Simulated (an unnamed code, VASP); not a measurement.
# La2O3 in two plane-wave programs, part 2 of 3

Aim: how closely do two programs agree when they are given the same cell, functional and k mesh? The cell is taken from a series of runs on this material, whose earlier steps may have relaxed, scaled, displaced or heated it; both programs get it as it stands.

VASP 6.6.1 and the unnamed code.

So far: Set-up; the unnamed code: zone-centre phonons, LDA.

### 3. VASP: zone-centre phonons, LDA

Level of this step: LDA; plane waves and PAW (O, La) (VASP).

The same cell, functional (in two slightly different forms) and mesh now go to VASP, with its own data sets.

Lines of VASP's logs that name or quote its potential files are left out.

Input file INCAR:

```
SYSTEM = La2O3
PREC = Accurate
ENCUT = 600
EDIFF = 1E-08
NELM = 200
ISMEAR = 0
SIGMA = 0.01
LREAL = .FALSE.
ALGO = Normal
GGA = PW92
NBANDS = 26
LASPH = .TRUE.
LORBIT = 11
LWAVE = .FALSE.
LCHARG = .FALSE.
ISIF = 2
IBRION = 8
LEPSILON = .TRUE.
GGA_COMPAT = .FALSE.
EFERMI = MIDGAP
LMAXMIX = 6
KPAR = 2
```

Input file POSCAR:

```
La2O3
1.0
    3.9607686785      0.0000000000      0.0000000000
   -1.9803843392      3.4301262941      0.0000000000
    0.0000000000      0.0000000000      5.7859192283
O La
3 2
Direct
    0.6666666666      0.3333333332      0.3487425562
    0.3333333332      0.6666666666      0.6512574438
    0.9999999999      0.9999999999      0.0000000000
    0.6666666666      0.3333333332      0.7577354574
    0.3333333332      0.6666666666      0.2422645426
```

Input file KPOINTS:

```
Automatic mesh
0
Gamma
9 9 4
0 0 0
```

PAW data sets: O and La (LDA family, release 64).

The run is started by

```
$ mpirun -np 2 vasp_std
```

Output:

```text
[banner, memory and clock lines left out]
running    2 mpi-ranks, on    1 nodes
 distrk:  each k-point on    1 cores,    2 groups
 distr:  one band on    1 cores,    1 groups

 POSCAR found type information on POSCAR O La
 POSCAR found :  2 types and       5 ions
|                                                                             |
|               ----> ADVICE to this user running VASP <----                  |
|                                                                             |
|     You enforced a specific xc type in the INCAR file but a different       |
|     [... a line on the potential file left out ...]
|     I HOPE YOU KNOW WHAT YOU ARE DOING!                                     |
|                                                                             |

 LDA part: xc-table for (Slater(with rela. corr.)+PW92), standard interpolation
 POSCAR, INCAR and KPOINTS ok, starting setup
 FFT: planning ... GRIDC
 FFT: planning ... GRID_SOFT
 FFT: planning ... GRID
 WAVECAR not read
 entering main loop
       N       E                     dE             d eps       ncg     rms          rms(c)
DAV:   1     0.478636317035E+03    0.47864E+03   -0.17129E+04  2308   0.268E+03
DAV:   2     0.888884093442E+02   -0.38975E+03   -0.37750E+03  3108   0.388E+02
DAV:   3    -0.340410368488E+02   -0.12293E+03   -0.12007E+03  3822   0.212E+02
DAV:   4    -0.504291767471E+02   -0.16388E+02   -0.16361E+02  3796   0.831E+01
DAV:   5    -0.514369382870E+02   -0.10078E+01   -0.10072E+01  3856   0.234E+01    0.147E+01
DAV:   6    -0.461216121342E+02    0.53153E+01   -0.48630E+01  3480   0.407E+01    0.774E+00
DAV:   7    -0.459739456244E+02    0.14767E+00   -0.55466E+00  4336   0.231E+01    0.350E+00
DAV:   8    -0.458945542104E+02    0.79391E-01   -0.61400E-01  3840   0.626E+00    0.118E+00
DAV:   9    -0.458752358374E+02    0.19318E-01   -0.89446E-02  3984   0.231E+00    0.366E-01
DAV:  10    -0.458760057705E+02   -0.76993E-03   -0.26719E-02  3792   0.109E+00    0.180E-01
DAV:  11    -0.458763091009E+02   -0.30333E-03   -0.90746E-03  4072   0.695E-01    0.134E-01
DAV:  12    -0.458761072240E+02    0.20188E-03   -0.31322E-03  3816   0.355E-01    0.413E-02
DAV:  13    -0.458761248581E+02   -0.17634E-04   -0.86984E-04  3928   0.196E-01    0.322E-02
DAV:  14    -0.458761078433E+02    0.17015E-04   -0.14159E-04  3944   0.106E-01    0.553E-03
DAV:  15    -0.458761087581E+02   -0.91473E-06   -0.94601E-06  3536   0.230E-02    0.253E-03
DAV:  16    -0.458761088143E+02   -0.56221E-07   -0.10752E-06  4304   0.855E-03    0.770E-04
DAV:  17    -0.458761088260E+02   -0.11693E-07   -0.10960E-07  3592   0.238E-03    0.597E-04
DAV:  18    -0.458761088188E+02    0.71336E-08   -0.26447E-08  2432   0.168E-03
   1 F= -.45876109E+02 E0= -.45876109E+02  d E =0.000000E+00
 Linear response reoptimize wavefunctions to high precision
DAV:   1    -0.458761088203E+02   -0.14293E-08   -0.25387E-08  3424   0.132E-03
DAV:   2    -0.458761088204E+02   -0.10914E-09   -0.12875E-09  2304   0.531E-04
DAV:   3    -0.458761088205E+02   -0.12278E-09   -0.56681E-10  2288   0.419E-04
 Linear response G [H, r] |phi>, progress :
  Direction:   1
       N       E                     dE             d eps       ncg     rms
RMM:   1    -0.156464064608E+03   -0.15646E+03    0.61426E+02  3653   0.299E+02
RMM:   2    -0.126190845612E+03    0.30273E+02   -0.11264E+02  3757   0.103E+02
RMM:   3    -0.137590090407E+03   -0.11399E+02   -0.91825E+01  5306   0.369E+01
RMM:   4    -0.139465696175E+03   -0.18756E+01   -0.10052E+01  5712   0.145E+01
RMM:   5    -0.140203952095E+03   -0.73826E+00   -0.33034E+00  5853   0.699E+00
RMM:   6    -0.140453774099E+03   -0.24982E+00   -0.10545E+00  5849   0.420E+00
RMM:   7    -0.140532439142E+03   -0.78665E-01   -0.36865E-01  5708   0.241E+00
RMM:   8    -0.140561459852E+03   -0.29021E-01   -0.14460E-01  5565   0.152E+00
RMM:   9    -0.140571598003E+03   -0.10138E-01   -0.62053E-02  5528   0.962E-01
RMM:  10    -0.140576060686E+03   -0.44627E-02   -0.22502E-02  5380   0.653E-01
RMM:  11    -0.140577714428E+03   -0.16537E-02   -0.12139E-02  5256   0.452E-01
RMM:  12    -0.140578494494E+03   -0.78007E-03   -0.58415E-03  5103   0.350E-01
RMM:  13    -0.140579006346E+03   -0.51185E-03   -0.19973E-03  5029   0.270E-01
RMM:  14    -0.140579325903E+03   -0.31956E-03   -0.65424E-03  4980   0.233E-01
RMM:  15    -0.140579164875E+03    0.16103E-03    0.67646E-04  4967   0.206E-01
RMM:  16    -0.140579140402E+03    0.24472E-04    0.74648E-04  4984   0.194E-01
RMM:  17    -0.140579240804E+03   -0.10040E-03    0.19061E-03  4966   0.185E-01
RMM:  18    -0.140579218363E+03    0.22441E-04    0.14230E-03  4982   0.178E-01
RMM:  19    -0.140579188124E+03    0.30239E-04    0.23954E-03  4956   0.175E-01
RMM:  20    -0.140579223775E+03   -0.35651E-04    0.84899E-04  4996   0.171E-01
 Linear response G [H, r] |phi>, progress :
  Direction:   2
[...]
RMM:  25    -0.360671225294E+00    0.92793E-08   -0.14098E-06 11698   0.247E-03    0.199E-05
RMM:  26    -0.360671194836E+00    0.30458E-07   -0.12333E-06 11667   0.247E-03    0.119E-05
RMM:  27    -0.360671202666E+00   -0.78301E-08   -0.11690E-06 11674   0.248E-03    0.276E-06
RMM:  28    -0.360671193511E+00    0.91548E-08   -0.98156E-07 11630   0.248E-03    0.400E-06
RMM:  29    -0.360671195408E+00   -0.18962E-08   -0.92275E-07 11598   0.248E-03    0.641E-06
[...]
first order change of Fermi-energy  -0.95276E-05
 force on displaced ion       3 direction 1 :  -2.809   0.000   0.000
 Born effective charge ion    3 direction 1 :  -2.804   0.000   0.000
 Linear response progress:
  Degree of freedom:   4/  6
       N       E                     dE             d eps       ncg     rms          rms(c)
RMM:   1    -0.374386142332E+00   -0.37439E+00    0.19146E-01  5143   0.274E+00
RMM:   2    -0.365830248791E+00    0.85559E-02   -0.12108E-02  3985   0.856E-01    0.111E-01
RMM:   3    -0.367785134287E+00   -0.19549E-02   -0.45582E-03  3760   0.298E-01    0.579E-02
RMM:   4    -0.368831167147E+00   -0.10460E-02   -0.12737E-03  4246   0.265E-01    0.205E-02
RMM:   5    -0.368888398769E+00   -0.57232E-04   -0.52506E-04  5039   0.815E-02    0.136E-02
RMM:   6    -0.368885973923E+00    0.24248E-05   -0.97466E-05  4902   0.420E-02    0.718E-03
RMM:   7    -0.368882617615E+00    0.33563E-05   -0.53565E-05  5320   0.234E-02    0.331E-03
RMM:   8    -0.368898813281E+00   -0.16196E-04   -0.21509E-05  5277   0.150E-02    0.172E-03
RMM:   9    -0.368895153679E+00    0.36596E-05   -0.12752E-05  5436   0.892E-03    0.439E-04
RMM:  10    -0.368896082457E+00   -0.92878E-06   -0.99957E-06  5391   0.605E-03    0.359E-04
RMM:  11    -0.368895747533E+00    0.33492E-06   -0.71115E-06  5386   0.425E-03    0.295E-04
RMM:  12    -0.368894778106E+00    0.96943E-06   -0.44724E-06  5101   0.356E-03    0.934E-05
RMM:  13    -0.368894398968E+00    0.37914E-06   -0.34953E-06  5112   0.294E-03    0.632E-05
RMM:  14    -0.368894463082E+00   -0.64114E-07   -0.30886E-06  5049   0.267E-03    0.360E-05
[...]
RMM:  24    -0.368894306919E+00   -0.27391E-07   -0.50432E-07  5055   0.224E-03    0.248E-05
RMM:  25    -0.368894299267E+00    0.76520E-08   -0.40782E-07  5038   0.225E-03    0.181E-05
RMM:  26    -0.368894292578E+00    0.66899E-08   -0.36843E-07  5086   0.225E-03    0.211E-05
RMM:  27    -0.368894297757E+00   -0.51790E-08   -0.31346E-07  5052   0.226E-03    0.106E-05
RMM:  28    -0.368894299707E+00   -0.19501E-08   -0.31522E-07  5078   0.226E-03    0.783E-06
RMM:  29    -0.368894303206E+00   -0.34994E-08   -0.27285E-07  5104   0.226E-03    0.949E-06
RMM:  30    -0.368894304760E+00   -0.15539E-08   -0.29628E-07  5131   0.227E-03    0.886E-06
RMM:  31    -0.368894305091E+00   -0.33062E-09   -0.21922E-07  5158   0.227E-03    0.874E-06
 first order change of Fermi-energy  -0.20480E-04
 force on displaced ion       3 direction 3 :   0.000   0.000  -5.593
 Born effective charge ion    3 direction 3 :   0.000   0.000  -2.491
 Linear response progress:
  Degree of freedom:   5/  6
       N       E                     dE             d eps       ncg     rms          rms(c)
RMM:   1    -0.222081328424E+00   -0.22208E+00   -0.15201E+00 12211   0.402E+01
RMM:   2    -0.248053582124E+00   -0.25972E-01   -0.87487E-02 14450   0.260E+00    0.139E-01
RMM:   3    -0.252432530602E+00   -0.43789E-02   -0.29930E-02 20511   0.807E-01    0.968E-02
RMM:   4    -0.253263237812E+00   -0.83071E-03   -0.50049E-03 22278   0.325E-01    0.749E-02
RMM:   5    -0.254459461177E+00   -0.11962E-02   -0.14704E-03 20697   0.229E-01    0.154E-02
RMM:   6    -0.254715773011E+00   -0.25631E-03   -0.89147E-04 23542   0.121E-01    0.993E-03
RMM:   7    -0.254729020750E+00   -0.13248E-04   -0.37216E-04 22932   0.786E-02    0.908E-03
RMM:   8    -0.254856482858E+00   -0.12746E-03   -0.18886E-04 23225   0.492E-02    0.340E-03
RMM:   9    -0.254907679713E+00   -0.51197E-04   -0.15606E-04 22357   0.344E-02    0.266E-03
RMM:  10    -0.254949808622E+00   -0.42129E-04   -0.21468E-04 22613   0.246E-02    0.121E-03
RMM:  11    -0.254987515086E+00   -0.37706E-04   -0.22965E-04 21676   0.188E-02    0.152E-03
RMM:  12    -0.254958767388E+00    0.28748E-04   -0.21238E-04 21605   0.142E-02    0.120E-03
RMM:  13    -0.254962568768E+00   -0.38014E-05   -0.19161E-04 21487   0.113E-02    0.135E-03
 first order change of Fermi-energy   0.17941E-05
 force on displaced ion       4 direction 1 :  -6.212  -0.005   0.001
 Born effective charge ion    4 direction 1 :   4.203   0.000  -0.000
 Linear response progress:
  Degree of freedom:   6/  6
       N       E                     dE             d eps       ncg     rms          rms(c)
RMM:   1    -0.270281839585E+00   -0.27028E+00   -0.13654E+00  3081   0.392E+01
RMM:   2    -0.297015129671E+00   -0.26733E-01   -0.91769E-02  3647   0.294E+00    0.154E-01
RMM:   3    -0.301860063299E+00   -0.48449E-02   -0.35733E-02  4627   0.966E-01    0.118E-01
RMM:   4    -0.302781338630E+00   -0.92128E-03   -0.56028E-03  5429   0.367E-01    0.941E-02
RMM:   5    -0.304005386542E+00   -0.12240E-02   -0.21991E-03  4591   0.324E-01    0.296E-02
RMM:   6    -0.304186024402E+00   -0.18064E-03   -0.11437E-03  5858   0.142E-01    0.195E-02
RMM:   7    -0.304379277285E+00   -0.19325E-03   -0.48483E-04  5383   0.117E-01    0.207E-02
RMM:   8    -0.304444989793E+00   -0.65713E-04   -0.20726E-04  5513   0.724E-02    0.105E-02
RMM:   9    -0.304503762988E+00   -0.58773E-04   -0.97767E-05  5861   0.404E-02    0.722E-03
RMM:  10    -0.304573045348E+00   -0.69282E-04   -0.40884E-05  5540   0.278E-02    0.439E-03
RMM:  11    -0.304631865827E+00   -0.58820E-04   -0.27710E-05  5662   0.196E-02    0.199E-03
RMM:  12    -0.304630240154E+00    0.16257E-05   -0.96494E-06  5367   0.155E-02    0.885E-04
RMM:  13    -0.304635405996E+00   -0.51658E-05   -0.78726E-06  5518   0.109E-02    0.667E-04
RMM:  14    -0.304644490211E+00   -0.90842E-05   -0.43921E-06  5232   0.917E-03    0.274E-04
[...]
RMM:  32    -0.304649467895E+00   -0.13588E-06    0.11477E-07  5173   0.538E-03    0.177E-05
RMM:  33    -0.304649507088E+00   -0.39192E-07    0.10585E-07  5219   0.540E-03    0.162E-05
RMM:  34    -0.304649536244E+00   -0.29157E-07    0.13137E-07  5247   0.541E-03    0.141E-05
RMM:  35    -0.304649598159E+00   -0.61914E-07    0.16086E-07  5277   0.541E-03    0.911E-06
RMM:  36    -0.304649673851E+00   -0.75692E-07   -0.13776E-09  5308   0.543E-03    0.792E-06
RMM:  37    -0.304649686481E+00   -0.12630E-07   -0.50969E-08  5359   0.543E-03    0.746E-06
RMM:  38    -0.304649676313E+00    0.10167E-07    0.61934E-08  5362   0.544E-03    0.756E-06
RMM:  39    -0.304649681374E+00   -0.50614E-08    0.54036E-08  5424   0.544E-03    0.732E-06
 first order change of Fermi-energy   0.52652E-01
 force on displaced ion       4 direction 3 :   0.000  -0.000 -13.643
 Born effective charge ion    4 direction 3 :  -0.000   0.000   3.947
 Born effective charges drift removed
 Linear response finished
```

(Continued in part 3 of 3.)

[Lines on the potential files, build, host, timing and source positions are cut from VASP's logs without a mark.]

[Logs are printed without paths, hosts, clocks, repeated set-up lines and the standing remarks that a program may print on its own settings, such as how far it seeks lower states.]

[Hosts, paths, dates, database ids (printed as entryN), source tags and the programs' standing remarks are cut or masked in the printed files.]

[VASP runs that did not converge can be left out without a line of their own.]
